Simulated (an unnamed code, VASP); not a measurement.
**Cross-check of Li2O between VASP and the unnamed code**

One calculation is typed for both programs; each brings its own data sets and cutoff. How far apart do they land?

Calculated with the unnamed code; plane waves, with VASP 6.6.1 beside it; single point at LDA.

### 1. Set-up

The structure is trigonal, space group R-3m (No. 166). Conventional cell: a = 3.624 Å, b = 3.624 Å, c = 7.970 Å, α = 90.00°, β = 90.00°, γ = 120.00°. Nearest to O lie 8 Li at 1.99 to 2.20 Å. Li has 4 O at 1.99 to 2.20 Å nearest. Farther neighbours and most contacts between anions are not listed.

### 2. The unnamed code: single point, LDA

The unnamed code runs on its default PAW (the set named soft_2) files.

With cell and atoms fixed, the geometry can't cause a difference; cores, projectors, grids and the points listed under the comparison can.

Input file input.yaml:

```yaml
crystal:
  lattice:
    - [0.0, 2.0923173756, 5.3133333334]
    - [-5.436, -1.0461586878, -2.6566666667]
    - [0.0, -6.2769521266, 0.0]
  atoms:
    - { symbol: O, position: [0.1666666667, 0.3333333333, 0.5] }
    - { symbol: O, position: [0.3333333333, 0.6666666667, 0.0] }
    - { symbol: O, position: [0.8333333333, 0.6666666667, 0.5] }
    - { symbol: O, position: [0.0, 0.0, 0.0] }
    - { symbol: O, position: [0.5, 0.0, 0.5] }
    - { symbol: O, position: [0.6666666667, 0.3333333333, 0.0] }
    - { symbol: Li, position: [0.2916666667, 0.3333333333, 0.875] }
    - { symbol: Li, position: [0.4583333333, 0.6666666667, 0.375] }
    - { symbol: Li, position: [0.9583333333, 0.6666666667, 0.875] }
    - { symbol: Li, position: [0.125, 0.0, 0.375] }
    - { symbol: Li, position: [0.625, 0.0, 0.875] }
    - { symbol: Li, position: [0.7916666667, 0.3333333333, 0.375] }
    - { symbol: Li, position: [0.5416666667, 0.3333333333, 0.625] }
    - { symbol: Li, position: [0.7083333333, 0.6666666667, 0.125] }
    - { symbol: Li, position: [0.2083333333, 0.6666666667, 0.625] }
    - { symbol: Li, position: [0.375, 0.0, 0.125] }
    - { symbol: Li, position: [0.875, 0.0, 0.625] }
    - { symbol: Li, position: [0.0416666667, 0.3333333333, 0.125] }
hamiltonian:
  xc: lda
  pseudopotentials: { kind: paw }
kpoints:
  mp_grid: { grid: [3, 3, 3] }
scf:
  occupations: { method: gaussian, width: 0.05 }
  n_extra_bands: 8
output:
  forces: true
  stress: true
  eigenvalues: true
  write_density: true
  write_potential: true
  elf: true
  volumetric_format: npy
```

Launch:

```
$ dft run input.yaml --threads 8 --pin off --max-ram 18432MiB --backend cpu --events-out ev --progress --plain --runs-dir out
```

Numbers of over 12 decimals in the logs are rounded to 6 here.

Output:

```text
scf.n_extra_bands = 8 over 36 filled bands (N_el = 72.0): the run solves 44 bands
Engine: dft, aarch64-unknown-linux-gnu
Pseudopotentials: kind: paw
Pseudopotential: O, paw, valence charge 6, recommended cutoff 420 eV (normal), O.paw
Pseudopotential: Li, paw, valence charge 3, recommended cutoff 420 eV (normal), Li.paw
Functional definition: SPW92
  exchange = slater_x
  correlation = pw_c
Crystal: 18 atoms, lattice volume = 181.299 Å³
Basis set: ecut = 420 eV, 3557 PW (Γ)
Bands: 44, of which v1, the nominal top of the filled ones, is band 36 counted from 1 (35 counted from 0)
Symmetry: 24 space group operations
Space group: R-3m (ITA 166), of the structure as read, at distance tolerance 5.7e-5 Å
k-points: 10 of 27
Non-local potential: O, projectors of the file, l = 0: 2, l = 1: 2, l = 2: 1
Non-local potential: Li, projectors of the file, l = 0: 3, l = 1: 2, l = 2: 1
PAW form: soft (Blöchl's): semilocal exchange-correlation on the pseudo side does not see the compensation charge
PAW frozen core: O, regenerated for the run's functional, and the local potential with it (the file was generated under x = pbe(κ = 0.804, μ = 0.219515), c = pbe(β = 0.066725))
PAW one-centre angular grid: O, 110 points (default); XC on 64 Gauss nodes
PAW one-centre angular grid: Li, 110 points (default); XC on 64 Gauss nodes
Initial density: superposition of atomic densities (neutral atoms: chi_scale 0, normalization atom), corrected by the library's trained network
Initial wavefunctions: pseudopotential atomic-orbital guess
Functional: x = slater, c = lda
SCF iter   1: F=—  HF=-5768.721208 eV  |F-HF|=—  |Δ(HF+E_count)|=         —  Δρ=1.42e-2  dr2=3.40e-1  ethr=1.77e-3  ⟨swp⟩=11.7  Hψ=1955  notcnv=0  defer=2
preconditioner: auto → Resta (q_TF=auto, 2.339 Å⁻¹)  ε∞=4.1  [insulator: Δε(μ)=3.491 eV  Ē_g=10.846 eV  σ=0.050 eV  W_gap=1.00  n_scr=38 (ndim 8)  ℏωp=19.1 eV  f_vac=0.002  D(μ)=0.00/eV (n_scr^D=0)  ε∞_Penn≈4.1]
SCF iter   2: F=—  HF=-5768.598500 eV  |F-HF|=—  |Δ(HF+E_count)|=   1.23e-1  Δρ=5.73e-3  dr2=2.30e-2  ethr=4.72e-4  ⟨swp⟩=2.1  Hψ=757  notcnv=0  defer=23
SCF iter   3: F=—  HF=-5768.583606 eV  |F-HF|=—  |Δ(HF+E_count)|=   1.49e-2  Δρ=1.92e-3  dr2=5.99e-3  ethr=3.20e-5  ⟨swp⟩=2.4  Hψ=735  notcnv=0  defer=23
SCF iter   4: F=—  HF=-5768.580284 eV  |F-HF|=—  |Δ(HF+E_count)|=   3.32e-3  Δρ=3.47e-4  dr2=1.72e-4  ethr=8.32e-6  ⟨swp⟩=2.0  Hψ=738  notcnv=0  defer=23
SCF iter   5: F=—  HF=-5768.580263 eV  |F-HF|=—  |Δ(HF+E_count)|=   2.06e-5  Δρ=4.31e-5  dr2=2.16e-6  ethr=2.39e-7  ⟨swp⟩=2.5  Hψ=551  notcnv=0  defer=23
SCF iter   6: F=—  HF=-5768.580236 eV  |F-HF|=—  |Δ(HF+E_count)|=   2.70e-5  Δρ=8.75e-6  dr2=1.83e-7  ethr=3.00e-9  ⟨swp⟩=2.1  Hψ=601  notcnv=0  defer=23
SCF iter   7: F=-5768.580236 eV  HF=-5768.580236 eV  |F-HF|=1.67e-9  |Δ(HF+E_count)|=   1.13e-7  Δρ=1.26e-6  dr2=2.34e-9  ethr=1.39e-10  ⟨swp⟩=12.3  Hψ=2393  notcnv=0
SCF 1 converged in 7 iterations: F = -5768.580236 eV  dr2 = 2.34e-9
  greatest PAW one-centre occupation: 1.000 electrons in one spin orbital (limit 2), on the Li atom at site 17 (counted from 0), in its partial waves of l = 0
SCF converged after 7 iterations
Free energy (F): -5768.580236 eV
Harris-Foulkes:  -5768.580236 eV  (|F-HF|=1.67e-9)
Internal energy: -5768.580236 eV  (E = F + TS)
E sigma→0 (E₀):  -5768.580236 eV
Fermi energy:    3.259359 eV
--- Per-component energies (eV) ---
  E_band       = -1129.261842
  E_kinetic    = 1300.374382
  E_local      = -3696.849174  (includes V_loc(G=0)·N_el)
  E_nonlocal   = -97.648111
  E_hartree    = 1224.663393
  E_xc         = -565.392897
  E_vxc        = -729.421074  (∫ρ·V_xc dr)
  E_paw        = -1102.163896  (= ΣΔE_a)
  E_vpaw       = -355.060450  (= ΣTr[D̂ρ^β])
  E_aug_tail   = 0.014652  (compensation charges beyond the density's cutoff)
  E_ewald      = -2832.160114
  E_core_change = 0.581529  (= ΣΔE_core)
  E_smearing   = -0.000000  (= −TS)
  E_closure    = 0.000000  (closes the sum)
  Σ components = -5768.580236   (vs F -5768.580236, Δ=0.00e0)
--- Forces (eV/Å), atoms counted from 1 ---
  atom   1  O      0.00000000     0.00000000     0.00000000
  atom   2  O     -0.00000000    -0.00000000     0.00000000
  atom   3  O      0.00000000     0.00000000    -0.00000000
  atom   4  O      0.00000000     0.00000000     0.00000000
  atom   5  O     -0.00000000     0.00000000     0.00000000
  atom   6  O     -0.00000000     0.00000000     0.00000000
  atom   7  Li    -0.00000000    -0.00001688     0.16457590
  atom   8  Li    -0.00000000    -0.00001688     0.16457590
  atom   9  Li    -0.00000000    -0.00001688     0.16457590
  atom  10  Li     0.00000000    -0.00001688     0.16457590
  atom  11  Li    -0.00000000    -0.00001688     0.16457590
  atom  12  Li     0.00000000    -0.00001688     0.16457590
  atom  13  Li     0.00000000     0.00001688    -0.16457590
  atom  14  Li    -0.00000000     0.00001688    -0.16457590
  atom  15  Li     0.00000000     0.00001688    -0.16457590
  atom  16  Li     0.00000000     0.00001688    -0.16457590
  atom  17  Li     0.00000000     0.00001688    -0.16457590
  atom  18  Li    -0.00000000     0.00001688    -0.16457590
  max |Σ_I F_I| component: 8.33e-17 eV/Å
--- Stress (GPa, compression-positive) ---
      -16.478580       0.000000       0.000000
        0.000000     -16.478481      -0.000673
       -0.000000      -0.000672     -11.071846
  P = ⅓ Tr σ = -14.6763 GPa (-146.763 kbar)
--- Band table (eV; the first three rows and the last of 10) ---
  k-point 0: bands = [... 32 lower, 1.0639, 1.2947, 1.2947, 1.4230, 5.0957, 7.7183, 7.7183, 7.9224, ... 4 higher]
  k-point 1: bands = [... 32 lower, 1.1170, 1.1244, 1.2317, 1.3114, 5.8179, 7.2803, 7.7947, 7.7947, ... 4 higher]
  k-point 2: bands = [... 32 lower, 0.7816, 1.0637, 1.1082, 1.3294, 5.9361, 6.0542, 7.4792, 7.6552, ... 4 higher]
  k-point 9: bands = [... 32 lower, 1.1169, 1.1169, 1.1244, 1.1244, 6.1884, 6.5199, 6.5199, 7.2803, ... 4 higher]
```

Run time: 2.1 s. Hardware: 8 threads of Arm Neoverse N1, shared host; peak memory 0.71 GiB.

The column dr2 measures how far the density is from self-consistency, as an energy; F and HF (Harris–Foulkes) agree once it is small.

The run ends at a pressure of -14.68 GPa, with forces up to 0.16 eV/Å.

### 3. VASP: single point, LDA

The same cell, functional (in two slightly different forms), mesh and smearing now go to VASP, with its own data sets and cutoff.

Lines of VASP's logs that name or quote its potential files are left out.

Input file INCAR:

```
SYSTEM = Li2O
PREC = Accurate
ENCUT = 500
EDIFF = 1E-05
NELM = 100
ISMEAR = 0
SIGMA = 0.05
LREAL = .FALSE.
ALGO = Normal
GGA = CA
NBANDS = 54
LWAVE = .FALSE.
LCHARG = .FALSE.
KPAR = 2
NCORE = 4
ICORELEVEL = 1
```

Input file POSCAR:

```
Li2O
1.0
    0.0000000000      2.0923173756      5.3133333334
   -5.4360000000     -1.0461586878     -2.6566666667
    0.0000000000     -6.2769521266      0.0000000000
O O Li
1 5 12
Direct
    0.1666666667      0.3333333333      0.5000000000
    0.3333333333      0.6666666667      0.0000000000
    0.8333333333      0.6666666667      0.5000000000
    0.0000000000      0.0000000000      0.0000000000
    0.5000000000      0.0000000000      0.5000000000
    0.6666666667      0.3333333333      0.0000000000
    0.2916666667      0.3333333333      0.8750000000
    0.4583333333      0.6666666667      0.3750000000
    0.9583333333      0.6666666667      0.8750000000
    0.1250000000      0.0000000000      0.3750000000
    0.6250000000      0.0000000000      0.8750000000
    0.7916666667      0.3333333333      0.3750000000
    0.5416666667      0.3333333333      0.6250000000
    0.7083333333      0.6666666667      0.1250000000
    0.2083333333      0.6666666667      0.6250000000
    0.3750000000      0.0000000000      0.1250000000
    0.8750000000      0.0000000000      0.6250000000
    0.0416666667      0.3333333333      0.1250000000
```

Input file KPOINTS:

```
Automatic mesh
0
Gamma
3 3 3
0 0 0
```

Potentials, in the order of the species: O, O and Li_sv (PBE family, release 64).

Launch:

```
$ mpirun -np 8 vasp_std
```

Output:

```text
[banner, memory and clock lines left out]
running    8 mpi-ranks, on    1 nodes
 distrk:  each k-point on    4 cores,    2 groups
 distr:  one band on    4 cores,    1 groups

 POSCAR found type information on POSCAR O O Li
 POSCAR found :  3 types and      18 ions
|                                                                             |
|               ----> ADVICE to this user running VASP <----                  |
|                                                                             |
|     You have a (more or less) 'large supercell' and for larger cells it     |
|     might be more efficient to use real-space projection operators.         |
|     Therefore, try LREAL= Auto in the INCAR file.                           |
|     Mind: For very accurate calculation, you might also keep the            |
|     reciprocal projection scheme (i.e. LREAL=.FALSE.).                      |
|                                                                             |

|                                                                             |
|               ----> ADVICE to this user running VASP <----                  |
|                                                                             |
|     You enforced a specific xc type in the INCAR file but a different       |
|     [... a line on the potential file left out ...]
|     I HOPE YOU KNOW WHAT YOU ARE DOING!                                     |
|                                                                             |

 LDA part: xc-table for (Slater(with rela. corr.)+CA(PZ))
 , standard interpolation
 POSCAR, INCAR and KPOINTS ok, starting setup
 FFT: planning ... GRIDC
 FFT: planning ... GRID_SOFT
 FFT: planning ... GRID
 WAVECAR not read
 entering main loop
       N       E                     dE             d eps       ncg     rms          rms(c)
DAV:   1     0.578632874243E+03    0.57863E+03   -0.30989E+04  1080   0.143E+03
DAV:   2    -0.206984102010E+02   -0.59933E+03   -0.55483E+03  1216   0.386E+02
DAV:   3    -0.902820920090E+02   -0.69584E+02   -0.69024E+02  1492   0.110E+02
DAV:   4    -0.101309535658E+03   -0.11027E+02   -0.10928E+02  1944   0.358E+01
DAV:   5    -0.101998546714E+03   -0.68901E+00   -0.68874E+00  1728   0.855E+00    0.173E+01
DAV:   6    -0.922255109430E+02    0.97730E+01   -0.38446E+01  1338   0.218E+01    0.805E+00
DAV:   7    -0.920071592713E+02    0.21835E+00   -0.53913E+00  1632   0.718E+00    0.401E+00
DAV:   8    -0.918135809832E+02    0.19358E+00   -0.78478E-01  1392   0.407E+00    0.951E-01
DAV:   9    -0.917953155226E+02    0.18265E-01   -0.12489E-01  1800   0.122E+00    0.325E-01
DAV:  10    -0.917977551502E+02   -0.24396E-02   -0.19374E-02  1544   0.458E-01    0.917E-02
DAV:  11    -0.917978251261E+02   -0.69976E-04   -0.12354E-03  1672   0.127E-01    0.455E-02
DAV:  12    -0.917978153445E+02    0.97816E-05   -0.13298E-04  1584   0.430E-02    0.238E-02
DAV:  13    -0.917978152688E+02    0.75762E-07   -0.10106E-05   976   0.167E-02
   1 F= -.91797815E+02 E0= -.91797815E+02  d E =-.260893E-24
```

Parts of OUTCAR (step 3):

```text
ion  position               nearest neighbor table
   1  0.167  0.333  0.500-  12 1.99  13 1.99  10 2.20  17 2.20   7 2.20  18 2.20   8 2.20  15 2.20

  LATTYP: Found a base centered monoclinic cell.
 ALAT       =     5.7104555958
 B/A-ratio  =     1.9038761124
 C/A-ratio  =     1.0992033860
 COS(beta)  =    -0.3664011287

 Subroutine GETGRP returns: Found  4 space group operations
 (whereof  2 operations were pure point group operations)

The static configuration has the point symmetry C_2 .
 The point group associated with its full space group is C_2h.

 Found     10 irreducible k-points:

   k-points           NKPTS =     10   k-points in BZ     NKDIM =     10   number of bands    NBANDS=     54

   dimension x,y,z NGX =    42 NGY =   48 NGZ =   48
   dimension x,y,z NGXF=    84 NGYF=   96 NGZF=   96

   ENCUT  =  500.0 eV  36.75 Ry    6.06 a.u.  10.41 11.20 11.44*2*pi/ulx,y,z

   NELECT =      72.0000    total number of electrons

 k-points in reciprocal lattice and weights: Automatic mesh
   0.00000000  0.00000000  0.00000000       0.037
   0.33333333 -0.00000000  0.00000000       0.148
   0.00000000  0.33333333  0.00000000       0.074
   0.33333333  0.33333333  0.00000000       0.074
   0.00000000 -0.00000000  0.33333333       0.074
   0.33333333 -0.00000000  0.33333333       0.148
  -0.33333333 -0.00000000  0.33333333       0.148
   0.00000000  0.33333333  0.33333333       0.148
   0.33333333  0.33333333  0.33333333       0.074
  -0.33333333 -0.33333333  0.33333333       0.074

 the core state eigenenergies are
   1-  1s   -503.3479
   2-  1s   -503.3474
   3-  1s   -503.3470
   4-  1s   -503.3474
   5-  1s   -503.3470
   6-  1s   -503.3482
   7-
   8-
   9-
  10-
  11-
  12-
  13-
  14-
  15-
  16-
  17-
  18-

 E-fermi :   0.4837

 k-point     1 :       0.0000    0.0000    0.0000
  band No.  band energies     occupation
    ...
     32      -0.2563      2.00000
     33      -0.2287      2.00000
     34       0.0021      2.00000
     35       0.0021      2.00000
     36       0.1310      2.00000
     37       3.8218      0.00000
     38       6.4143      0.00000
     39       6.4143      0.00000
     40       6.6188      0.00000
     41       6.6188      0.00000
    ...

 k-point     2 :       0.3333   -0.0000    0.0000
  band No.  band energies     occupation
    ...
     32      -0.6301      2.00000
     33      -0.4527      2.00000
     34      -0.4295      2.00000
     35      -0.2923      2.00000
     36      -0.0918      2.00000
     37       4.6263      0.00000
     38       5.9177      0.00000
     39       6.0284      0.00000
     40       6.1282      0.00000
     41       6.4104      0.00000
    ...

 k-point     3 :       0.0000    0.3333    0.0000
  band No.  band energies     occupation
    ...
     32      -0.5765      2.00000
     33      -0.5117      2.00000
     34      -0.2293      2.00000
     35      -0.1845      2.00000
     36       0.0371      2.00000
     37       4.6577      0.00000
     38       4.7488      0.00000
     39       6.1913      0.00000
     40       6.3530      0.00000
     41       6.9903      0.00000
    ...

  Total      -18.8671371    -18.8714029    -12.6070726      0.0000000      0.0011630      0.0000000
  in kB     -166.7328839   -166.7705812   -111.4113689      0.0000000      0.0102780      0.0000000
  external PRESSURE =    -148.3049447 kB  Pullay stress =       0.0000000 kB

  energy-cutoff  :      500.00
  volume of cell :      181.30
      direct lattice vectors                 reciprocal lattice vectors
     0.000000000  2.092317376  5.313333333    -0.091979397  0.000000000  0.188205772
    -5.436000000 -1.046158688 -2.656666667    -0.183958793  0.000000000  0.000000000
     0.000000000 -6.276952127  0.000000000     0.000000000 -0.159312988  0.062735257

 POSITION                                       TOTAL-FORCE (eV/Angst)
 -----------------------------------------------------------------------------------
     -1.81200     -3.13848      0.00000         0.000000     -0.000000      0.000000
     -3.62400     -0.00000     -0.00000        -0.000021      0.000000      0.000000
     -3.62400     -2.09232      2.65667        -0.000030     -0.000000      0.000000
      0.00000      0.00000      0.00000         0.000021     -0.000000      0.000000
      0.00000     -2.09232      2.65667         0.000030      0.000000      0.000000
     -1.81200      1.04616      2.65667         0.000000      0.000000      0.000000
     -1.81200     -5.23079      0.66417         0.000000      0.000036      0.152412
     -3.62400     -2.09232      0.66417         0.000027      0.000025      0.152330
     -3.62400     -4.18463      3.32083         0.000029      0.000021      0.152376
      0.00000     -2.09232      0.66417        -0.000027      0.000025      0.152330
      0.00000     -4.18463      3.32083        -0.000029      0.000021      0.152376
     -1.81200     -1.04616      3.32083         0.000000      0.000067      0.152436
     -1.81200     -3.13848      1.99250         0.000000     -0.000067     -0.152436
     -3.62400     -0.00000      1.99250         0.000029     -0.000021     -0.152376
     -3.62400     -4.18463     -0.66417         0.000027     -0.000025     -0.152330
      0.00000      0.00000      1.99250        -0.000029     -0.000021     -0.152376
      0.00000     -2.09232      4.64917        -0.000027     -0.000025     -0.152330
     -1.81200     -1.04616     -0.66417         0.000000     -0.000036     -0.152412
 -----------------------------------------------------------------------------------
    total drift:                                0.000002      0.000001      0.000002

  FREE ENERGIE OF THE ION-ELECTRON SYSTEM (eV)
  ---------------------------------------------------
  free  energy   TOTEN  =       -91.7978152688 eV

  energy  without entropy=      -91.7978152688  energy(sigma->0) =      -91.79781527

[... 3 further parts left out ...]
```

The run ends at a pressure of -14.83 GPa, with forces up to 0.15 eV/Å.

### 4. Differences

Known differences besides the PAW data sets themselves: the two LDA forms differ slightly; the cutoff is 420 eV in the unnamed code and 500 eV in VASP; the unnamed code makes its cores anew for this functional, VASP keeps those of its PBE data sets. Total energies have different zeros and are not compared.

Both answers:

```tsv
quantity	unnamed code	VASP	difference
pressure (GPa)	-14.68	-14.83	+0.15
gap on the k mesh (eV)	3.673	3.691	-0.018
```

Forces on 10 of the 18 atoms, picked by the larger force of the two programs (eV/Å; atoms numbered as in POSCAR):

```tsv
atom	unnamed code x, y, z	VASP x, y, z
Li7	0.000, 0.000, 0.165	0.000, 0.000, 0.152
Li8	0.000, 0.000, 0.165	0.000, 0.000, 0.152
Li9	0.000, 0.000, 0.165	0.000, 0.000, 0.152
Li10	0.000, 0.000, 0.165	0.000, 0.000, 0.152
Li13	0.000, 0.000, -0.165	0.000, 0.000, -0.152
Li14	0.000, 0.000, -0.165	0.000, 0.000, -0.152
Li15	0.000, 0.000, -0.165	0.000, 0.000, -0.152
Li16	0.000, 0.000, -0.165	0.000, 0.000, -0.152
Li17	0.000, 0.000, -0.165	0.000, 0.000, -0.152
Li18	0.000, 0.000, -0.165	0.000, 0.000, -0.152
```

The forces differ by 5.8 meV/Å r.m.s., which is 8.0 % of the r.m.s. force of 0.07 eV/Å (both taken over all components). The unnamed code's pressure holds a Pulay correction of 0.55 GPa; VASP's holds none.

### 5. What came out

```
r.m.s. force difference (single point, LDA) : 5.8 meV/Å
```

**Reading.** The r.m.s. force difference is 5.8 meV/Å (single point, LDA), within the 12 meV/Å picked in this series as the mark of a large difference. Differences of this kind measure data sets and numerical settings, not the functional's error against experiment.

[Lines on the potential files, build, host, timing and source positions are cut from VASP's logs without a mark.]

[Logs are printed without paths, hosts, clocks, repeated set-up lines and the standing remarks that a program may print on its own settings, such as how far it seeks lower states.]

[Hosts, paths, dates, database ids (printed as entryN), source tags and the programs' standing remarks are cut or masked in the printed files.]
